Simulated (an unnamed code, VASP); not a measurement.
## Zr2CN in VASP and in the unnamed code

```
Zr C N
1.0
     1.64498    0.94973    5.37262
    -1.64498    0.94973    5.37262
     0.00000   -1.89946    5.37262
Zr C N
2 1 1
Direct
  0.74907 0.74907 0.74907
  0.25093 0.25093 0.25093
  0.00000 0.00000 0.00000
  0.50000 0.50000 0.50000
```

The cell comes from a database or a generator and needn't be the stable form of this composition.

Alike in both runs: task single point; functional PBE; k mesh 6 × 6 × 6; occupations gaussian, width 0.1 eV; no spin polarisation.

|  | VASP | unnamed code |
| --- | --- | --- |
| version | VASP 6.6.1 | unnamed code |
| potentials or method | VASP PAW PBE potentials, release 64 (Zr_sv, C, N) | scalar-relativistic, plane waves, PAW |
| plane-wave cutoff (eV) | 520 | 420 |
| valence electrons in the cell | 33 | 33 |

|  | VASP | unnamed code | unnamed code less VASP |
| --- | --- | --- | --- |
| gap on the k mesh at the Fermi level (eV) | none | none | - |
| pressure (GPa) | 0.6 | 0.3 | -0.24 |
| largest component of the traceless stress (GPa) | 0.32 | 0.32 | +0.002 |
| rms of the force components (eV/Å) | 0.027 | 0.028 | +0.0002 |

Atom by atom the forces differ by 0.000 eV/Å (rms over components). A gap of «none» marks a metal or a gap that the smearing closes.

Caveats: the k mesh is coarse (spacing up to 0.37 Å⁻¹), so the values aren't converged.

How long it took:

- unnamed code: 2.2 s of wall time on 1 thread of an Arm Neoverse V1, started by `dft run input.yaml --threads 1 --pin off --max-ram 2560MiB --backend cpu --events-out ev --progress --plain --runs-dir out`.

Each time is that of a single run on a host shared with other jobs, which can slow it. A time includes anything else that the run computed. The unnamed code was a development build. These times show the scale of the cost.
